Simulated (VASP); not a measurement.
# BaO: NMR shieldings, part 2 of 3

Aim: NMR shielding tensors and field gradients of BaO. The cell has space group P6_3/mmc, a computed entry that need not be the common form of this compound. The start is a computed cell from the Materials Project.

VASP 6.6.1, plane waves and PAW; the level of theory is named at each step.

So far. Step 2 (Ground state): The cell has a gap of 2.39 eV on this mesh and a pressure of -6.1 GPa, which holds the misfit of the given cell and coordinates with this functional, and any error of cutoff, mesh and data sets. Spin-orbit coupling is left out, which can shift or reorder these edges.

**3. Shielding tensors**

This step: chemical shifts by linear response (GIPAW), LDA; plane waves and PAW (Ba_sv_GW, O) (VASP 6.6.1).

LCHIMAG computes the induced currents by linear response. It needs tightly converged orbitals and a cutoff well above the default; LEFG adds the field gradients at no cost.

Contents of INCAR:

```
SYSTEM = BaO
PREC = Accurate
ENCUT = 560
EDIFF = 1E-09
NELM = 100
ISMEAR = 0
SIGMA = 0.01
LREAL = .FALSE.
ALGO = Normal
GGA = CA
NBANDS = 22
LWAVE = .FALSE.
LCHARG = .FALSE.
KPAR = 4
LCHIMAG = .TRUE.
LEFG = .TRUE.
DQ = 0.001
ICHIBARE = 1
LNMR_SYM_RED = .TRUE.
```

Contents of POSCAR:

```
BaO
1.0
    3.8186334614      0.0000000000      0.0000000000
   -1.9093167307      3.3070335853      0.0000000000
    0.0000000000      0.0000000000      6.6541991900
Ba O
2 2
Direct
    0.6666666667      0.3333333333      0.7500000000
    0.3333333333      0.6666666667      0.2500000000
    0.0000000000      0.0000000000      0.0000000000
    0.0000000000      0.0000000000      0.5000000000
```

Contents of KPOINTS:

```
Automatic mesh
0
Gamma
9 9 5
0 0 0
```

PAW data sets: Ba_sv_GW and O (LDA family, release 64).

Run with:

```bash
> mpirun -np 4 vasp_std
```

What it wrote:

```text
[banner, memory and clock lines left out]
running    4 mpi-ranks, on    1 nodes
 distrk:  each k-point on    1 cores,    4 groups
 distr:  one band on    1 cores,    1 groups

 POSCAR found type information on POSCAR BaO
 POSCAR found :  2 types and       4 ions
 LDA part: xc-table for (Slater(with rela. corr.)+CA(PZ))
 , standard interpolation
 POSCAR, INCAR and KPOINTS ok, starting setup
 FFT: planning ... GRIDC
 FFT: planning ... GRID_SOFT
 FFT: planning ... GRID
 WAVECAR not read
 entering main loop
       N       E                     dE             d eps       ncg     rms          rms(c)
DAV:   1     0.382649514365E+03    0.38265E+03   -0.12871E+04  1584   0.147E+03
DAV:   2     0.134741238410E+02   -0.36918E+03   -0.35989E+03  2248   0.355E+02
DAV:   3    -0.380868117905E+02   -0.51561E+02   -0.50523E+02  2568   0.150E+02
DAV:   4    -0.398950823066E+02   -0.18083E+01   -0.18021E+01  2482   0.332E+01
DAV:   5    -0.399142770214E+02   -0.19195E-01   -0.19182E-01  2382   0.335E+00    0.220E+01
DAV:   6    -0.325642695011E+02    0.73500E+01   -0.38014E+01  1778   0.365E+01    0.119E+01
DAV:   7    -0.323955330550E+02    0.16874E+00   -0.60627E+00  2344   0.178E+01    0.334E+01
DAV:   8    -0.325002268093E+02   -0.10469E+00   -0.13171E-01  1990   0.246E+00    0.406E+01
DAV:   9    -0.323089611130E+02    0.19127E+00   -0.13391E-01  1932   0.273E+00    0.300E+01
DAV:  10    -0.322361234651E+02    0.72838E-01   -0.18977E-01  1752   0.325E+00    0.141E+01
DAV:  11    -0.322356374992E+02    0.48597E-03   -0.62505E-03  2530   0.619E-01    0.110E+01
DAV:  12    -0.322352662744E+02    0.37122E-03   -0.29915E-04  2306   0.102E-01    0.910E+00
DAV:  13    -0.322339176117E+02    0.13487E-02   -0.37738E-03  2250   0.346E-01    0.188E+00
DAV:  14    -0.322339897953E+02   -0.72184E-04   -0.33017E-04  2046   0.135E-01    0.140E+00
DAV:  15    -0.322339318009E+02    0.57994E-04   -0.99187E-05  2116   0.688E-02    0.282E-01
DAV:  16    -0.322339329834E+02   -0.11826E-05   -0.27947E-05  2256   0.350E-02    0.727E-02
DAV:  17    -0.322339331994E+02   -0.21601E-06   -0.14794E-06  2242   0.874E-03    0.517E-02
DAV:  18    -0.322339329967E+02    0.20272E-06   -0.56815E-07  2134   0.485E-03    0.957E-03
DAV:  19    -0.322339329963E+02    0.44884E-09   -0.98519E-08  2138   0.198E-03    0.356E-03
DAV:  20    -0.322339329951E+02    0.11514E-08   -0.28579E-09  1732   0.418E-04    0.154E-03
DAV:  21    -0.322339329952E+02   -0.66848E-10   -0.76105E-10  1382   0.267E-04
ion   1
     0.0000000     0.0000000     0.0000000     0.5287205    -0.0000000     0.0000000
     0.0000600     0.0000000     0.0000000     0.5287205    -0.0000000     0.0000000
     0.0000826     0.0000000     0.0000000     0.5287205    -0.0000000     0.0000000
     0.0001137     0.0000000     0.0000000     0.5287205    -0.0000000     0.0000000
     0.0001566     0.0000000     0.0000000     0.5287204    -0.0000000     0.0000000

     0.0000000     0.0000000     0.0000000    91.6579574    -0.0000000     0.0000000
     0.0000600     0.0000000     0.0000000    91.6316271    -0.0000000     0.0000000
     0.0000826     0.0000000     0.0000000    91.6180732    -0.0000000     0.0000000
     0.0001137     0.0000000     0.0000000    91.5967789    -0.0000000     0.0000000
     0.0001566     0.0000000     0.0000000    91.5634681    -0.0000000     0.0000000

ion   2
     0.0000000     0.0000000     0.0000000     0.5287205    -0.0000000     0.0000000
     0.0000600     0.0000000     0.0000000     0.5287205    -0.0000000     0.0000000
     0.0000826     0.0000000     0.0000000     0.5287205    -0.0000000     0.0000000
     0.0001137     0.0000000     0.0000000     0.5287205    -0.0000000     0.0000000
     0.0001566     0.0000000     0.0000000     0.5287204    -0.0000000     0.0000000

     0.0000000     0.0000000     0.0000000    91.6579574    -0.0000000     0.0000000
     0.0000600     0.0000000     0.0000000    91.6316271    -0.0000000     0.0000000
     0.0000826     0.0000000     0.0000000    91.6180732    -0.0000000     0.0000000
     0.0001137     0.0000000     0.0000000    91.5967789    -0.0000000     0.0000000
     0.0001566     0.0000000     0.0000000    91.5634681    -0.0000000     0.0000000

ion   3
     0.0000000    -0.0000000     0.0000000     0.1155880    -0.0000000     0.0000000
     0.0000293    -0.0000000     0.0000000     0.1155880    -0.0000000     0.0000000
     0.0000403    -0.0000000     0.0000000     0.1155880    -0.0000000     0.0000000
     0.0000555    -0.0000000     0.0000000     0.1155880    -0.0000000     0.0000000
     0.0000765    -0.0000000     0.0000000     0.1155880    -0.0000000     0.0000000

     0.0000000    -0.0000000     0.0000000     0.3142771    -0.0000000     0.0000000
     0.0000293    -0.0000000     0.0000000     0.3142770    -0.0000000     0.0000000
     0.0000403    -0.0000000     0.0000000     0.3142770    -0.0000000     0.0000000
     0.0000555    -0.0000000     0.0000000     0.3142769    -0.0000000     0.0000000
     0.0000765    -0.0000000     0.0000000     0.3142768    -0.0000000     0.0000000

ion   4
     0.0000000    -0.0000000    -0.0000000     0.1155880     0.0000000     0.0000000
     0.0000293    -0.0000000    -0.0000000     0.1155880     0.0000000     0.0000000
     0.0000403    -0.0000000    -0.0000000     0.1155880     0.0000000     0.0000000
     0.0000555    -0.0000000    -0.0000000     0.1155880     0.0000000     0.0000000
     0.0000765    -0.0000000    -0.0000000     0.1155880     0.0000000     0.0000000

     0.0000000    -0.0000000    -0.0000000     0.3142771     0.0000000     0.0000000
     0.0000293    -0.0000000    -0.0000000     0.3142770     0.0000000     0.0000000
     0.0000403    -0.0000000    -0.0000000     0.3142770     0.0000000     0.0000000
     0.0000555    -0.0000000    -0.0000000     0.3142769     0.0000000     0.0000000
     0.0000765    -0.0000000    -0.0000000     0.3142768     0.0000000     0.0000000

   1 F= -.32233933E+02 E0= -.32233933E+02  d E =-.987000E-44
DAV:   1    -0.171046981328E+03   -0.17105E+03   -0.15735E-10  1470   0.104E-04
DAV:   2    -0.171046981328E+03   -0.20520E-10   -0.73849E-11  1482   0.721E-05
BDIR= 1  IDIR= 2  IQ= -1
DAV:   1    -0.342070857964E+03   -0.34207E+03   -0.30039E-02  3990   0.101E+00
DAV:   2    -0.342071068848E+03   -0.21088E-03   -0.21088E-03  5068   0.378E-01
DAV:   3    -0.342071070951E+03   -0.21028E-05   -0.21027E-05  4368   0.291E-02
DAV:   4    -0.342071071122E+03   -0.17109E-06   -0.17108E-06  5350   0.879E-03
DAV:   5    -0.342071071123E+03   -0.11951E-08   -0.11910E-08  4230   0.657E-04
DAV:   6    -0.342071071123E+03   -0.71850E-10   -0.49592E-10  3010   0.139E-04
       N       E                     dE             d eps       ncg     rms
[...]
RMM:   3    -0.123531299566E+03   -0.11216E+01   -0.29442E+00  6545   0.540E+00
RMM:   4    -0.123653049962E+03   -0.12175E+00   -0.25376E-01  6506   0.142E+00
RMM:   5    -0.123661402094E+03   -0.83521E-02   -0.26752E-02  6624   0.467E-01
RMM:   6    -0.123662379432E+03   -0.97734E-03   -0.28107E-03  6536   0.145E-01
RMM:   7    -0.123662482060E+03   -0.10263E-03   -0.35072E-04  6633   0.512E-02
RMM:   8    -0.123662495633E+03   -0.13573E-04   -0.44313E-05  6544   0.171E-02
RMM:   9    -0.123662497434E+03   -0.18013E-05   -0.68481E-06  6574   0.633E-03
RMM:  10    -0.123662497686E+03   -0.25179E-06   -0.78603E-07  6270   0.226E-03
RMM:  11    -0.123662497719E+03   -0.32699E-07   -0.12331E-07  5686   0.861E-04
RMM:  12    -0.123662497724E+03   -0.53078E-08   -0.18830E-08  4889   0.333E-04
RMM:  13    -0.123662497725E+03   -0.80681E-09   -0.29725E-09  4163   0.144E-04
BDIR= 3  IDIR= 1  IQ=  1
DAV:   1    -0.342098053640E+03   -0.34210E+03   -0.30000E-02  4028   0.101E+00
DAV:   2    -0.342098264431E+03   -0.21079E-03   -0.21079E-03  5026   0.376E-01
DAV:   3    -0.342098266855E+03   -0.24242E-05   -0.24242E-05  4516   0.298E-02
DAV:   4    -0.342098267014E+03   -0.15927E-06   -0.15927E-06  5268   0.829E-03
DAV:   5    -0.342098267016E+03   -0.13883E-08   -0.14375E-08  4282   0.678E-04
DAV:   6    -0.342098267016E+03   -0.10232E-09   -0.42387E-10  3012   0.136E-04
       N       E                     dE             d eps       ncg     rms
RMM:   1    -0.113774036777E+03   -0.11377E+03   -0.15549E+02  5795   0.698E+01
RMM:   2    -0.122403479341E+03   -0.86294E+01   -0.38726E+01  6299   0.185E+01
RMM:   3    -0.123523400565E+03   -0.11199E+01   -0.29320E+00  6548   0.539E+00
RMM:   4    -0.123642907861E+03   -0.11951E+00   -0.24843E-01  6503   0.142E+00
RMM:   5    -0.123651222982E+03   -0.83151E-02   -0.27000E-02  6631   0.468E-01
RMM:   6    -0.123652200876E+03   -0.97789E-03   -0.28130E-03  6550   0.145E-01
RMM:   7    -0.123652303907E+03   -0.10303E-03   -0.35195E-04  6659   0.511E-02
RMM:   8    -0.123652317626E+03   -0.13718E-04   -0.45252E-05  6579   0.171E-02
RMM:   9    -0.123652319468E+03   -0.18428E-05   -0.70348E-06  6619   0.632E-03
RMM:  10    -0.123652319715E+03   -0.24624E-06   -0.75644E-07  6332   0.222E-03
RMM:  11    -0.123652319746E+03   -0.31061E-07   -0.11689E-07  5780   0.846E-04
RMM:  12    -0.123652319751E+03   -0.51555E-08   -0.18584E-08  4956   0.329E-04
RMM:  13    -0.123652319752E+03   -0.80406E-09   -0.29988E-09  4209   0.143E-04
BDIR= 3  IDIR= 2  IQ= -1
DAV:   1    -0.342070857964E+03   -0.34207E+03   -0.30039E-02  3990   0.101E+00
DAV:   2    -0.342071068848E+03   -0.21088E-03   -0.21088E-03  5068   0.378E-01
DAV:   3    -0.342071070951E+03   -0.21028E-05   -0.21027E-05  4368   0.291E-02
DAV:   4    -0.342071071122E+03   -0.17104E-06   -0.17108E-06  5350   0.879E-03
DAV:   5    -0.342071071123E+03   -0.12245E-08   -0.11911E-08  4230   0.657E-04
DAV:   6    -0.342071071123E+03   -0.48601E-10   -0.49597E-10  3010   0.139E-04
       N       E                     dE             d eps       ncg     rms
RMM:   1    -0.113785589538E+03   -0.11379E+03   -0.15544E+02  5763   0.698E+01
RMM:   2    -0.122449154457E+03   -0.86636E+01   -0.39155E+01  6214   0.185E+01
RMM:   3    -0.123561858944E+03   -0.11127E+01   -0.29646E+00  6471   0.538E+00
RMM:   4    -0.123681913648E+03   -0.12005E+00   -0.25406E-01  6418   0.142E+00
RMM:   5    -0.123690068779E+03   -0.81551E-02   -0.25132E-02  6521   0.462E-01
RMM:   6    -0.123690990994E+03   -0.92222E-03   -0.27317E-03  6456   0.145E-01
RMM:   7    -0.123691091749E+03   -0.10075E-03   -0.35343E-04  6566   0.514E-02
RMM:   8    -0.123691105208E+03   -0.13459E-04   -0.44169E-05  6459   0.170E-02
RMM:   9    -0.123691106964E+03   -0.17566E-05   -0.67182E-06  6483   0.630E-03
RMM:  10    -0.123691107241E+03   -0.27682E-06   -0.98652E-07  6149   0.230E-03
RMM:  11    -0.123691107283E+03   -0.42074E-07   -0.16612E-07  5505   0.873E-04
RMM:  12    -0.123691107290E+03   -0.65589E-08   -0.23783E-08  4719   0.335E-04
RMM:  13    -0.123691107291E+03   -0.10485E-08   -0.45337E-09  3981   0.144E-04
RMM:  14    -0.123691107291E+03   -0.15443E-09   -0.55182E-10  3030   0.770E-05
BDIR= 3  IDIR= 2  IQ=  0
DAV:   1    -0.342093965092E+03   -0.34209E+03   -0.35495E-10  2820   0.219E-04
DAV:   2    -0.342093965092E+03   -0.38369E-10   -0.14879E-10  2832   0.150E-04
       N       E                     dE             d eps       ncg     rms
RMM:   1    -0.113769289228E+03   -0.11377E+03   -0.15534E+02  5763   0.698E+01
RMM:   2    -0.122425341642E+03   -0.86561E+01   -0.39141E+01  6214   0.185E+01
RMM:   3    -0.123533466065E+03   -0.11081E+01   -0.29498E+00  6465   0.537E+00
RMM:   4    -0.123653268875E+03   -0.11980E+00   -0.25758E-01  6415   0.142E+00
RMM:   5    -0.123661459028E+03   -0.81902E-02   -0.25006E-02  6517   0.462E-01
RMM:   6    -0.123662382321E+03   -0.92329E-03   -0.27494E-03  6448   0.145E-01
RMM:   7    -0.123662482526E+03   -0.10020E-03   -0.34891E-04  6553   0.512E-02
RMM:   8    -0.123662495704E+03   -0.13178E-04   -0.43079E-05  6451   0.170E-02
RMM:   9    -0.123662497430E+03   -0.17259E-05   -0.67538E-06  6467   0.629E-03
RMM:  10    -0.123662497705E+03   -0.27532E-06   -0.97073E-07  6118   0.228E-03
RMM:  11    -0.123662497748E+03   -0.42548E-07   -0.17040E-07  5476   0.871E-04
RMM:  12    -0.123662497755E+03   -0.67726E-08   -0.24164E-08  4711   0.335E-04
RMM:  13    -0.123662497756E+03   -0.10699E-08   -0.46395E-09  3972   0.143E-04
RMM:  14    -0.123662497756E+03   -0.15402E-09   -0.53888E-10  3014   0.764E-05
BDIR= 3  IDIR= 2  IQ=  1
DAV:   1    -0.342116646354E+03   -0.34212E+03   -0.30035E-02  3990   0.101E+00
DAV:   2    -0.342116857282E+03   -0.21093E-03   -0.21093E-03  5068   0.379E-01
DAV:   3    -0.342116859364E+03   -0.20828E-05   -0.20827E-05  4340   0.290E-02
DAV:   4    -0.342116859537E+03   -0.17297E-06   -0.17303E-06  5364   0.887E-03
DAV:   5    -0.342116859539E+03   -0.11562E-08   -0.11344E-08  4172   0.647E-04
DAV:   6    -0.342116859539E+03   -0.90040E-10   -0.45189E-10  2948   0.136E-04
       N       E                     dE             d eps       ncg     rms
RMM:   1    -0.113752350491E+03   -0.11375E+03   -0.15523E+02  5762   0.698E+01
RMM:   2    -0.122399649504E+03   -0.86473E+01   -0.39112E+01  6214   0.185E+01
RMM:   3    -0.123505003818E+03   -0.11054E+01   -0.29436E+00  6467   0.537E+00
RMM:   4    -0.123624231871E+03   -0.11923E+00   -0.25356E-01  6417   0.142E+00
RMM:   5    -0.123632407297E+03   -0.81754E-02   -0.25060E-02  6520   0.462E-01
RMM:   6    -0.123633330988E+03   -0.92369E-03   -0.27594E-03  6458   0.145E-01
RMM:   7    -0.123633431001E+03   -0.10001E-03   -0.34744E-04  6559   0.511E-02
RMM:   8    -0.123633444045E+03   -0.13043E-04   -0.42759E-05  6457   0.169E-02
RMM:   9    -0.123633445763E+03   -0.17183E-05   -0.66815E-06  6487   0.626E-03
RMM:  10    -0.123633446033E+03   -0.26988E-06   -0.95145E-07  6138   0.227E-03
RMM:  11    -0.123633446075E+03   -0.42001E-07   -0.16847E-07  5494   0.868E-04
RMM:  12    -0.123633446081E+03   -0.66357E-08   -0.23788E-08  4736   0.334E-04
RMM:  13    -0.123633446083E+03   -0.10509E-08   -0.45535E-09  3965   0.142E-04
RMM:  14    -0.123633446083E+03   -0.15297E-09   -0.54217E-10  3011   0.765E-05
       N       E                     dE             d eps       ncg     rms
RLQ:   1    -0.135586259765E+01   -0.13559E+01   -0.77101E+00  3426   0.435E+01
RLQ:   2    -0.192361402510E+01   -0.56775E+00   -0.13855E+00  5698   0.343E+00
RLQ:   3    -0.194286298913E+01   -0.19249E-01   -0.67533E-02  6233   0.820E-01
RLQ:   4    -0.194521959542E+01   -0.23566E-02   -0.55002E-03  6144   0.202E-01
RLQ:   5    -0.194539601572E+01   -0.17642E-03   -0.60720E-04  6352   0.646E-02
RLQ:   6    -0.194542041136E+01   -0.24396E-04   -0.53921E-05  6111   0.176E-02
RLQ:   7    -0.194542260540E+01   -0.21940E-05   -0.10358E-05  6045   0.611E-03
RLQ:   8    -0.194542288642E+01   -0.28102E-06   -0.62168E-07  5216   0.177E-03
RLQ:   9    -0.194542291280E+01   -0.26378E-07   -0.10947E-07  4850   0.643E-04
RLQ:  10    -0.194542291703E+01   -0.42361E-08   -0.10474E-08  3819   0.226E-04
RLQ:  11    -0.194542291747E+01   -0.43166E-09   -0.18748E-09  3127   0.105E-04
```

Elapsed: 10 min, on 4 MPI ranks of Intel Xeon 6975P-C (Granite Rapids), shared host; peak memory 3.8 GiB; 41 min of CPU time.

(Continued in part 3 of 3.)

[Lines on the potential files, build, host, timing and source positions are cut from VASP's logs without a mark.]

[Logs are printed without paths, hosts, clocks, repeated set-up lines and the standing remarks that a program may print on its own settings, such as how far it seeks lower states.]

[Hosts, paths, dates, database ids (printed as entryN), source tags and the programs' standing remarks are cut or masked in the printed files.]
